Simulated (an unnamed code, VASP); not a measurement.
**BaSi2: VASP beside the unnamed code**

Wanted: the spread between two codes on one cell, functional and k mesh.

Program: the unnamed code. Level of theory: plane waves, with VASP 6.6.1 beside it; relaxation of cell and atoms at PBE and relaxation of cell and atoms at PBEsol, spin-orbit coupling. Results are calculated unless marked as measured.

## 1. The structure

Symmetry: P-3m1, No. 164, trigonal system. Conventional cell: a = 4.087 Å, b = 4.087 Å, c = 5.383 Å, α = 90.00°, β = 90.00°, γ = 120.00°. Nearest to Ba lie 12 Si at 3.31 to 3.86 Å. Nearest to Si lie 3 Si at 2.47 Å and 6 Ba at 3.31 to 3.86 Å. Farther neighbours are not listed.

## 2. The unnamed code: relaxation of cell and atoms, PBE

The unnamed code runs on its default PAW (the set named soft_2) files.

The relaxed volume is the usual yardstick between codes: its relative difference is about their pressure difference at one cell divided by the bulk modulus.

input.yaml

```yaml
crystal:
  lattice:
    - [4.087071913, 0.0, 0.0]
    - [-2.0435359565, 3.5395081037, 0.0]
    - [0.0, 0.0, 5.3827757095]
  atoms:
    - { symbol: Ba, position: [0.0, 0.0, 0.0] }
    - { symbol: Si, position: [0.6666666667, 0.3333333333, 0.568] }
    - { symbol: Si, position: [0.3333333333, 0.6666666667, 0.432] }
hamiltonian:
  xc: pbe
  pseudopotentials: { kind: paw }
kpoints:
  mp_grid: { grid: [10, 10, 8] }
scf:
  occupations: { method: methfessel_paxton, width: 0.15 }
relax:
  f_tol: 0.01
  max_steps: 60
  cell: { stress_tol: 0.05 }
output:
  forces: true
  stress: true
```

On the command line:

```bash
> dft run input.yaml --threads 4 --pin off --max-ram 9216MiB --backend cpu --events-out ev --progress --plain --runs-dir out
```

Numbers of over 12 decimals in the logs are rounded to 6 here.

The log of the run:

```text
Engine: dft, x86_64-unknown-linux-gnu
Pseudopotentials: kind: paw
Pseudopotential: Ba, paw, valence charge 10, recommended cutoff 420 eV (normal), Ba.paw
Pseudopotential: Si, paw, valence charge 4, recommended cutoff 420 eV (normal), Si.paw
Functional definition: PBE
  parameter kappa = 0.804
  parameter beta = 0.066725
  exchange = pbe_x(kappa = kappa, mu = beta*pi^2/3)
  correlation = pbe_c(beta = beta)
Crystal: 3 atoms, lattice volume = 77.868 Å³
Basis set: ecut = 420 eV, 1553 PW (Γ), exchange–correlation on 60×60×72 points (8 copies of the dense FFT grid, shifted against one another)
Bands: 13, of which v1, the nominal top of the filled ones, is band 9 counted from 1 (8 counted from 0)
Symmetry: 12 space group operations
Space group: P-3m1 (ITA 164), of the structure as read, at distance tolerance 4.3e-5 Å
k-points: 94 of 800
Non-local potential: Ba, projectors of the file, l = 0: 3, l = 1: 2, l = 2: 2, l = 3: 2
Non-local potential: Si, projectors of the file, l = 0: 2, l = 1: 2, l = 2: 2
PAW form: soft (Blöchl's): semilocal exchange-correlation on the pseudo side does not see the compensation charge
PAW one-centre angular grid: Ba, 194 points (default); XC on 64 Gauss nodes
PAW one-centre angular grid: Si, 110 points (default); XC on 64 Gauss nodes
Initial density: superposition of atomic densities (neutral atoms: chi_scale 0, normalization atom), corrected by the library's trained network
Initial wavefunctions: pseudopotential atomic-orbital guess
Functional: x = pbe(κ = 0.804, μ = 0.219515), c = pbe(β = 0.066725)
SCF iter   1: F=—  HF=-7222.265015 eV  |F-HF|=—  |Δ(HF+E_count)|=         —  Δρ=2.81e-3  dr2=1.41e-2  ethr=1.77e-3  ⟨swp⟩=6.6  Hψ=8488  notcnv=0
preconditioner: auto → Kerker (q_TF=auto, 2.137 Å⁻¹)  [metal: Δε(μ)=0.013 eV  Ē_g=9.821 eV  σ=0.150 eV  W_gap=0.07  n_scr=20 (ndim 8)  ℏωp=16.8 eV  f_vac=0.000  D(μ)=1.05/eV (n_scr^D=2)]
SCF iter   2: F=—  HF=-7222.262619 eV  |F-HF|=—  |Δ(HF+E_count)|=   2.40e-3  S|Δr|=    0.00e0  Δρ=1.75e-3  dr2=5.98e-3  ethr=7.81e-5  ⟨swp⟩=1.0  Hψ=1992  notcnv=0
SCF iter   3: F=—  HF=-7222.261154 eV  |F-HF|=—  |Δ(HF+E_count)|=   1.47e-3  S|Δr|=    0.00e0  Δρ=2.30e-4  dr2=4.33e-5  ethr=3.32e-5  ⟨swp⟩=2.0  Hψ=1575  notcnv=0
SCF iter   4: F=—  HF=-7222.261102 eV  |F-HF|=—  |Δ(HF+E_count)|=   5.13e-5  S|Δr|=    0.00e0  Δρ=9.04e-5  dr2=1.35e-5  ethr=2.40e-7  ⟨swp⟩=2.6  Hψ=1989  notcnv=0
SCF iter   5: F=—  HF=-7222.261101 eV  |F-HF|=—  |Δ(HF+E_count)|=   1.31e-6  S|Δr|=    0.00e0  Δρ=2.49e-5  dr2=1.52e-6  ethr=7.52e-8  ⟨swp⟩=2.0  Hψ=1616  notcnv=0
SCF iter   6: F=—  HF=-7222.261101 eV  |F-HF|=—  |Δ(HF+E_count)|=   1.75e-7  S|Δr|=    0.00e0  Δρ=7.95e-6  dr2=1.16e-7  ethr=8.46e-9  ⟨swp⟩=2.3  Hψ=1897  notcnv=0
SCF iter   7: F=-7222.261101 eV  HF=-7222.261101 eV  |F-HF|=2.68e-10  |Δ(HF+E_count)|=   3.41e-9  S|Δr|=    0.00e0  Δρ=1.62e-6  dr2=3.05e-9  ethr=5.56e-10  ⟨swp⟩=4.1  Hψ=4167  notcnv=0
SCF 1 converged in 7 iterations: F = -7222.261101 eV  dr2 = 3.05e-9
  greatest PAW one-centre occupation: 0.955 electrons in one spin orbital (limit 2), on the Ba atom at site 0 (counted from 0), in its partial waves of l = 0
relax step   1: F+E_penalty+E_count = -7222.26110094 eV  Δ(F+E_penalty+E_count) = +0.000e0 eV  max|allowed force component| = 6.479e-2 eV/Å  Δτ_max = 0.0000 Å  P = -0.648 GPa  Ω = 77.868 Å³  (7 SCF iters, dr2 threshold 1.00e-7 eV, accepted)
[...]
relax step   2: F+E_penalty+E_count = -7222.26343621 eV  Δ(F+E_penalty+E_count) = -2.335e-3 eV  max|allowed force component| = 6.565e-2 eV/Å  Δτ_max = 0.0025 Å  P = -0.155 GPa  Ω = 77.097 Å³  energy of the carried Pulay correction = +5.100e-5 eV  (4 SCF iters, dr2 threshold 3.00e-7 eV, accepted)
[...]
relax step   3: F+E_penalty+E_count = -7222.26455669 eV  Δ(F+E_penalty+E_count) = -1.120e-3 eV  max|allowed force component| = 6.805e-3 eV/Å  Δτ_max = 0.0131 Å  P = +0.008 GPa  Ω = 76.731 Å³  energy of the carried Pulay correction = +7.537e-5 eV  (4 SCF iters, dr2 threshold 2.69e-7 eV, accepted)
[...]
relax step   4: F+E_penalty+E_count = -7222.26448594 eV  Δ(F+E_penalty+E_count) = +7.075e-5 eV  max|allowed force component| = 6.823e-3 eV/Å  Δτ_max = 0.0000 Å  P = +0.007 GPa  Ω = 76.731 Å³  stress off target by 1.95e-2 GPa  SCF on the basis re-selected at this cell (its energy is not comparable with the rows above)  (5 SCF iters)
basis re-selected at this cell: Δ(F+E_penalty+E_count) = +7.075e-5 eV, ΔP = -0.002 GPa vs the last step (what re-selecting the basis moved, of the pressure what is left beyond the Pulay correction that the steps carried, after the strain that the cell walked since its last selection, with what the two solves' SCF thresholds leave and, on support functions, any second-order correction that the steps lacked; it is no m [...]
SCF converged after 5 iterations
Stability not checked: this state was not tested for a lower state beside it, because cold or Methfessel-Paxton smearing, or corrected tetrahedra, fill the levels in a way that the test cannot read (fill_not_monotonic; see scf.lower_state_search)
Free energy (F): -7222.264486 eV
Harris-Foulkes:  -7222.264486 eV  (|F-HF|=5.46e-12)
Internal energy: -7222.263968 eV  (E = F + TS)
E sigma→0 (E₀):  -7222.264357 eV
Entropy (-TS):   -0.000518 eV (-0.173 meV/atom)
Fermi energy:    8.727181 eV
Step filling:    the computed levels leave a gap of 0.0067 eV = 0.0 smearing widths at the electron count; against every level under it full and every level over it empty, smearing changes F+E_penalty+E_count by -0.258 meV and its σ→0 estimate by -0.129 meV
--- Per-component energies (eV) ---
  E_band       = -21.490553
  E_kinetic    = 249.011876
  E_local      = -292.346236  (includes V_loc(G=0)·N_el)
  E_nonlocal   = 108.457531
  E_hartree    = 91.844220
  E_xc         = -278.961776
  E_vxc        = -229.917647  (∫ρ·V_xc dr)
  E_paw        = -6251.043044  (= ΣΔE_a)
  E_vpaw       = -40.384524  (= ΣTr[D̂ρ^β])
  E_aug_tail   = 0.000011  (compensation charges beyond the density's cutoff)
  E_ewald      = -849.226550
  E_smearing   = -0.000518  (= −TS)
  E_closure    = -0.000000  (closes the sum)
  Σ components = -7222.264486   (vs F -7222.264486, Δ=0.00e0)
--- Forces (eV/Å), atoms counted from 1 ---
  atom   1  Ba    -0.00000000     0.00000000     0.00000000
  atom   2  Si     0.00000000     0.00000000    -0.00682294
  atom   3  Si     0.00000000    -0.00000000     0.00682294
  max |Σ_I F_I| component: 8.67e-19 eV/Å
--- Stress (GPa, compression-positive) ---
        0.019536       0.000000       0.000000
        0.000000       0.019536       0.000000
        0.000000       0.000000      -0.018411
  P = ⅓ Tr σ = 0.0069 GPa (0.069 kbar)
--- Relaxed structure (3 steps of the walk, 3 accepted, 1 SCFs on fresh bases) ---
  F+E_penalty+E_count = -7222.26448594 eV   max|allowed force component| = 6.823e-3 eV/Å   (the final SCF, on the basis selected at the relaxed cell)
  cell:  # Å, volume = 76.7311 Å³
    - [4.067870, 0.0, 0.0]
    - [-2.033935, 3.522879, 0]
    - [0.0, 0, 5.354351]
  atoms:
    - { symbol: Ba, position: [0, 0, 0] }
    - { symbol: Si, position: [0.666667, 0.333333, 0.565087] }
    - { symbol: Si, position: [0.333333, 0.666667, 0.434913] }
```

Elapsed: 3.5 s, on 4 threads of Intel Xeon Platinum 8488C (Sapphire Rapids), shared host; peak memory 0.49 GiB; 13 s of CPU time.

## 3. VASP: relaxation of cell and atoms, PBE

The same cell, functional, mesh and smearing now go to VASP, with its own data sets and cutoff.

Lines of VASP's logs that name or quote its potential files are left out.

INCAR

```
SYSTEM = BaSi2
PREC = Accurate
ENCUT = 450
EDIFF = 1E-06
NELM = 100
ISMEAR = 1
SIGMA = 0.15
LREAL = .FALSE.
ALGO = Normal
GGA = PE
NBANDS = 15
LORBIT = 11
LWAVE = .FALSE.
LCHARG = .FALSE.
KPAR = 2
IBRION = 2
NSW = 50
ISIF = 3
EDIFFG = -0.004
```

POSCAR

```
BaSi2
1.0
    4.0870719130      0.0000000000      0.0000000000
   -2.0435359565      3.5395081037      0.0000000000
    0.0000000000      0.0000000000      5.3827757095
Ba Si
1 2
Direct
    0.0000000000      0.0000000000      0.0000000000
    0.6666666667      0.3333333333      0.5680000000
    0.3333333333      0.6666666667      0.4320000000
```

KPOINTS

```
Automatic mesh
0
Gamma
10 10 8
0 0 0
```

PAW data sets: Ba_sv and Si (PBE family, release 64).

On the command line:

```bash
> mpirun -np 2 vasp_std
```

The log of the run:

```text
[banner, memory and clock lines left out]
running    2 mpi-ranks, on    1 nodes
 distrk:  each k-point on    1 cores,    2 groups
 distr:  one band on    1 cores,    1 groups

 POSCAR found type information on POSCAR BaSi
 POSCAR found :  2 types and       3 ions
 LDA part: xc-table for (Slater+PW92), standard interpolation
 POSCAR, INCAR and KPOINTS ok, starting setup
 FFT: planning ... GRIDC
 FFT: planning ... GRID_SOFT
 FFT: planning ... GRID
 WAVECAR not read
 entering main loop
       N       E                     dE             d eps       ncg     rms          rms(c)
DAV:   1     0.666324204629E+02    0.66632E+02   -0.68921E+03  2820   0.914E+02
DAV:   2    -0.999892019442E+01   -0.76631E+02   -0.73231E+02  3790   0.158E+02
DAV:   3    -0.138335721589E+02   -0.38347E+01   -0.38062E+01  3952   0.358E+01
DAV:   4    -0.139140823171E+02   -0.80510E-01   -0.80493E-01  3797   0.531E+00
DAV:   5    -0.139161744970E+02   -0.20922E-02   -0.20921E-02  4096   0.629E-01    0.561E+00
DAV:   6    -0.138064710926E+02    0.10970E+00   -0.10663E-01  3646   0.162E+00    0.334E+00
DAV:   7    -0.137729207687E+02    0.33550E-01   -0.13774E-01  3811   0.206E+00    0.294E-01
DAV:   8    -0.137724663369E+02    0.45443E-03   -0.11662E-02  3436   0.556E-01    0.127E-01
DAV:   9    -0.137726227729E+02   -0.15644E-03   -0.37131E-04  3674   0.136E-01    0.631E-02
DAV:  10    -0.137726661868E+02   -0.43414E-04   -0.47961E-05  3802   0.490E-02    0.207E-02
DAV:  11    -0.137726691215E+02   -0.29347E-05   -0.70284E-06  3853   0.135E-02    0.716E-03
DAV:  12    -0.137726692061E+02   -0.84558E-07   -0.84311E-07  2138   0.600E-03
   1 F= -.13772669E+02 E0= -.13772460E+02  d E =-.137727E+02
[... from here on, the cycles between the ionic steps are left out ...]
   2 F= -.13774386E+02 E0= -.13774219E+02  d E =-.171678E-02
   3 F= -.13774997E+02 E0= -.13774872E+02  d E =-.232786E-02
   4 F= -.13775982E+02 E0= -.13775910E+02  d E =-.985419E-03
   5 F= -.13776030E+02 E0= -.13775966E+02  d E =-.103336E-02
   6 F= -.13776192E+02 E0= -.13776121E+02  d E =-.161642E-03
   7 F= -.13776264E+02 E0= -.13776182E+02  d E =-.234048E-03
   8 F= -.13776265E+02 E0= -.13776182E+02  d E =-.234090E-03
   9 F= -.13776264E+02 E0= -.13776181E+02  d E =-.233789E-03
  10 F= -.13776265E+02 E0= -.13776184E+02  d E =-.796044E-06
  11 F= -.13776269E+02 E0= -.13776187E+02  d E =-.452137E-05
 curvature:  -0.55 expect dE=-0.398E-05 dE for cont linesearch -0.819E-07
 trial: gam= 0.74785 g(F)=  0.255E-05 g(S)=  0.468E-05 ort =-0.133E-05 (trialstep = 0.145E+01)
 search vector abs. value=  0.119E-04
 bond charge predicted
       N       E                     dE             d eps       ncg     rms          rms(c)
DAV:   1    -0.137762752377E+02   -0.63506E-05   -0.46791E-04  2883   0.125E-01    0.985E-03
DAV:   2    -0.137762743773E+02    0.86040E-06   -0.12660E-05  3856   0.215E-02    0.547E-03
DAV:   3    -0.137762733807E+02    0.99659E-06   -0.21634E-06  3302   0.957E-03
  12 F= -.13776273E+02 E0= -.13776193E+02  d E =-.465091E-05
 trial-energy change:   -0.000005  1 .order   -0.000005   -0.000009   -0.000001
 step:   1.6742(harm=  1.6742)  dis= 0.00081  next Energy=   -13.776274 (dE=-0.523E-05)
 reached required accuracy - stopping structural energy minimisation
```

From OUTCAR (step 3):

```text
ion  position               nearest neighbor table
   1  0.000  0.000  0.000-   2 3.31   3 3.31   3 3.31   2 3.31   2 3.31   3 3.31   2 3.86   3 3.86
                             3 3.86   2 3.86   2 3.86   3 3.86
   2  0.667  0.333  0.568-   3 2.47   3 2.47   3 2.47   1 3.31   1 3.31   1 3.31   1 3.86   1 3.86
                             1 3.86
   3  0.333  0.667  0.432-   2 2.47   2 2.47   2 2.47   1 3.31   1 3.31   1 3.31   1 3.86   1 3.86
                             1 3.86

  LATTYP: Found a hexagonal cell.
 ALAT       =     4.0870719130
 C/A-ratio  =     1.3170249568

 Subroutine GETGRP returns: Found 12 space group operations
 (whereof 12 operations were pure point group operations)

The static configuration has the point symmetry D_3d.

 Found     94 irreducible k-points:

   k-points           NKPTS =     94   k-points in BZ     NKDIM =     94   number of bands    NBANDS=     15

   dimension x,y,z NGX =    28 NGY =   28 NGZ =   40
   dimension x,y,z NGXF=    56 NGYF=   56 NGZF=   80

   ENCUT  =  450.0 eV  33.07 Ry    5.75 a.u.   7.07  7.07  9.31*2*pi/ulx,y,z

   NELECT =      18.0000    total number of electrons

 k-points in reciprocal lattice and weights: Automatic mesh
   0.00000000  0.00000000  0.00000000       0.001
   0.10000000  0.00000000  0.00000000       0.007
   0.20000000  0.00000000  0.00000000       0.007
   0.30000000  0.00000000  0.00000000       0.007
   0.40000000  0.00000000  0.00000000       0.007
   0.50000000  0.00000000  0.00000000       0.004
   0.10000000  0.10000000  0.00000000       0.007
   0.20000000  0.10000000  0.00000000       0.015
   0.30000000  0.10000000  0.00000000       0.015
[...]
0.40000000  0.20000000  0.50000000       0.007
   0.30000000  0.30000000  0.50000000       0.007

 average (electrostatic) potential at core
       1 -34.9030       2 -84.5857       3 -84.5857

 E-fermi :   5.0804

 k-point     1 :       0.0000    0.0000    0.0000
  band No.  band energies     occupation
    ...
      5      -5.8610      2.00000
      6       2.0526      2.00000
      7       3.2419      2.00000
      8       3.2419      2.00000
      9       3.9084      2.00000
     10       5.2466     -0.06603
     11       7.1083     -0.00000
     12       7.1083     -0.00000
     13       8.3582      0.00000
     14       8.3582      0.00000
    ...

 k-point     2 :       0.1000    0.0000    0.0000
  band No.  band energies     occupation
    ...
      5      -5.7181      2.00000
      6       1.6942      2.00000
      7       2.7495      2.00000
      8       3.1179      2.00000
      9       4.1094      2.00000
     10       5.8789     -0.00000
     11       6.8506     -0.00000
     12       7.2674     -0.00000
     13       8.1456      0.00000
     14       8.2889      0.00000
    ...

 k-point     3 :       0.2000    0.0000    0.0000
  band No.  band energies     occupation
    ...
      5      -5.3355      2.00000
      6       0.6125      2.00000
      7       2.3744      2.00000
      8       2.8356      2.00000
      9       4.5144      2.00000
     10       5.7306     -0.00000
     11       7.2607     -0.00000
     12       7.5505     -0.00000
     13       7.6723     -0.00000
     14       8.0121     -0.00000
    ...

  Total        0.0086255      0.0086255      0.0080238      0.0000000     -0.0000000      0.0000000
  in kB        0.1788193      0.1788193      0.1663458      0.0000000     -0.0000000      0.0000000
  external PRESSURE =       0.1746615 kB  Pullay stress =       0.0000000 kB

  energy-cutoff  :      450.00
  volume of cell :       77.28
      direct lattice vectors                 reciprocal lattice vectors
     4.076379164  0.000000000  0.000000000     0.245315747  0.141633113  0.000000000
    -2.038189582  3.530247912  0.000000000     0.000000000  0.283266225  0.000000000
     0.000000000 -0.000000000  5.370310206     0.000000000 -0.000000000  0.186208983

 POSITION                                       TOTAL-FORCE (eV/Angst)
 -----------------------------------------------------------------------------------
      2.03819      3.53025      0.00000         0.000000     -0.000000     -0.000000
      2.03819      1.17675      3.02373        -0.000000      0.000000     -0.001444
     -0.00000      2.35350      2.34658         0.000000     -0.000000      0.001444
 -----------------------------------------------------------------------------------
    total drift:                               -0.000000      0.000000     -0.000000

  FREE ENERGIE OF THE ION-ELECTRON SYSTEM (eV)
  ---------------------------------------------------
  free  energy   TOTEN  =       -13.7762733807 eV

  energy  without entropy=      -13.7760333536  energy(sigma->0) =      -13.77619337

 reached required accuracy - stopping structural energy minimisation

 total charge
# of ion       s       p       d       tot
------------------------------------------
    1        2.020   5.574   0.418   8.012
    2        0.771   0.857   0.000   1.628
    3        0.771   0.857   0.000   1.628
--------------------------------------------------
tot          3.563   7.288   0.418  11.269

[... 3 further parts left out ...]
```

## 4. Side by side

Known differences besides the PAW data sets themselves: both relaxations stop at a tolerance, which leaves soft axes loose, and VASP keeps its plane-wave basis; the cutoff is 420 eV in the unnamed code and 450 eV in VASP; VASP leaves aspherical gradient terms in its spheres out (LASPH is not set), the unnamed code keeps them; the unnamed code adds a Pulay correction to the stress that steers its cell, VASP none. Total energies have different zeros and are not compared.

The two programs side by side:

| quantity | unnamed code | VASP | difference |
| --- | --- | --- | --- |
| volume (Å³) | 76.73 | 77.28 | -0.71 % |
| edge a after relaxation, in the typed setting (Å) | 4.068 | 4.076 | -0.21 % |
| edge c after relaxation, in the typed setting (Å) | 5.354 | 5.370 | -0.30 % |

The walks stopped with 0.01 GPa left in the unnamed code and 0.02 GPa in VASP; each walk ends within a tolerance, so the volume difference is uncertain by about these residues over the bulk modulus, most in soft cells.

## 5. The unnamed code: relaxation of cell and atoms, PBEsol, spin-orbit coupling

The relaxed volume is the usual yardstick between codes: its relative difference is about their pressure difference at one cell divided by the bulk modulus. The cell compared in this pair holds 74.29 Å³, against 77.87 Å³ for the pair before.

The cell comes out of the VASP series on this material, whose earlier steps may have relaxed, scaled or displaced it; both programs get it as it stands.

input.yaml

```yaml
crystal:
  lattice:
    - [4.0412923545, 0.0, 0.0]
    - [-2.0206461773, 3.4998618431, 0.0]
    - [0.0, 0.0, 5.2527537702]
  atoms:
    - { symbol: Ba, position: [0.0, 0.0, 0.0] }
    - { symbol: Si, position: [0.6666666667, 0.3333333333, 0.5625864927] }
    - { symbol: Si, position: [0.3333333333, 0.6666666667, 0.4374135073] }
hamiltonian:
  xc: pbesol
  pseudopotentials: { kind: paw_fr }
magnetization:
  noncollinear: true
  spin_orbit: true
kpoints:
  mp_grid: { grid: [8, 8, 6] }
scf:
  occupations: { method: methfessel_paxton, width: 0.15 }
relax:
  f_tol: 0.01
  max_steps: 60
  cell: { stress_tol: 0.05 }
output:
  forces: true
  stress: true
  write_density: true
  write_potential: true
  elf: true
  volumetric_format: npy
```

On the command line:

```bash
> dft run input.yaml --threads 4 --pin off --max-ram 9216MiB --backend cpu --events-out ev --progress --plain --runs-dir out
```

The log of the run:

```text
[...]
non-collinear run that drives no moment, with spin-orbit: no starting moment large enough to seed its density (crystal.atoms[].spin), no starting occupations that ask for one, no magnetisation constraint and no magnetic field, so the semilocal B_xc is pinned to zero
Crystal: 3 atoms, lattice volume = 74.295 Å³
[...]
cell:  # Å, volume = 73.6192 Å³
    - [4.030709, 2.8791847591395204e-11, -4.861356722419608e-19]
    - [-2.015355, 3.490696, -4.861356722178914e-19]
    - [-6.318649484313641e-19, -1.0944221941869443e-18, 5.232362]
  atoms:
    - { symbol: Ba, position: [0, 0, -2.3392729145639215e-19] }
    - { symbol: Si, position: [0.666667, 0.333333, 0.564314] }
    - { symbol: Si, position: [0.333333, 0.666667, 0.435686] }
[key lines of the parts left out:]
SCF converged after 4 iterations
Magnetization: |M| = 0.0000 μB,  M = (+0.0000, +0.0000, +0.0000) μB
Free energy (F): -7111.569181 eV
Fermi energy:    8.984435 eV
P = ⅓ Tr σ = 0.0184 GPa (0.184 kbar)
```

Wall time 12 s (4 threads); peak memory 0.72 GiB.

(Part 1 of 2 ends here.)

[Lines on the potential files, build, host, timing and source positions are cut from VASP's logs without a mark.]

[Logs are printed without paths, hosts, clocks, repeated set-up lines and the standing remarks that a program may print on its own settings, such as how far it seeks lower states.]

[Hosts, paths, dates, database ids (printed as entryN), source tags and the programs' standing remarks are cut or masked in the printed files.]
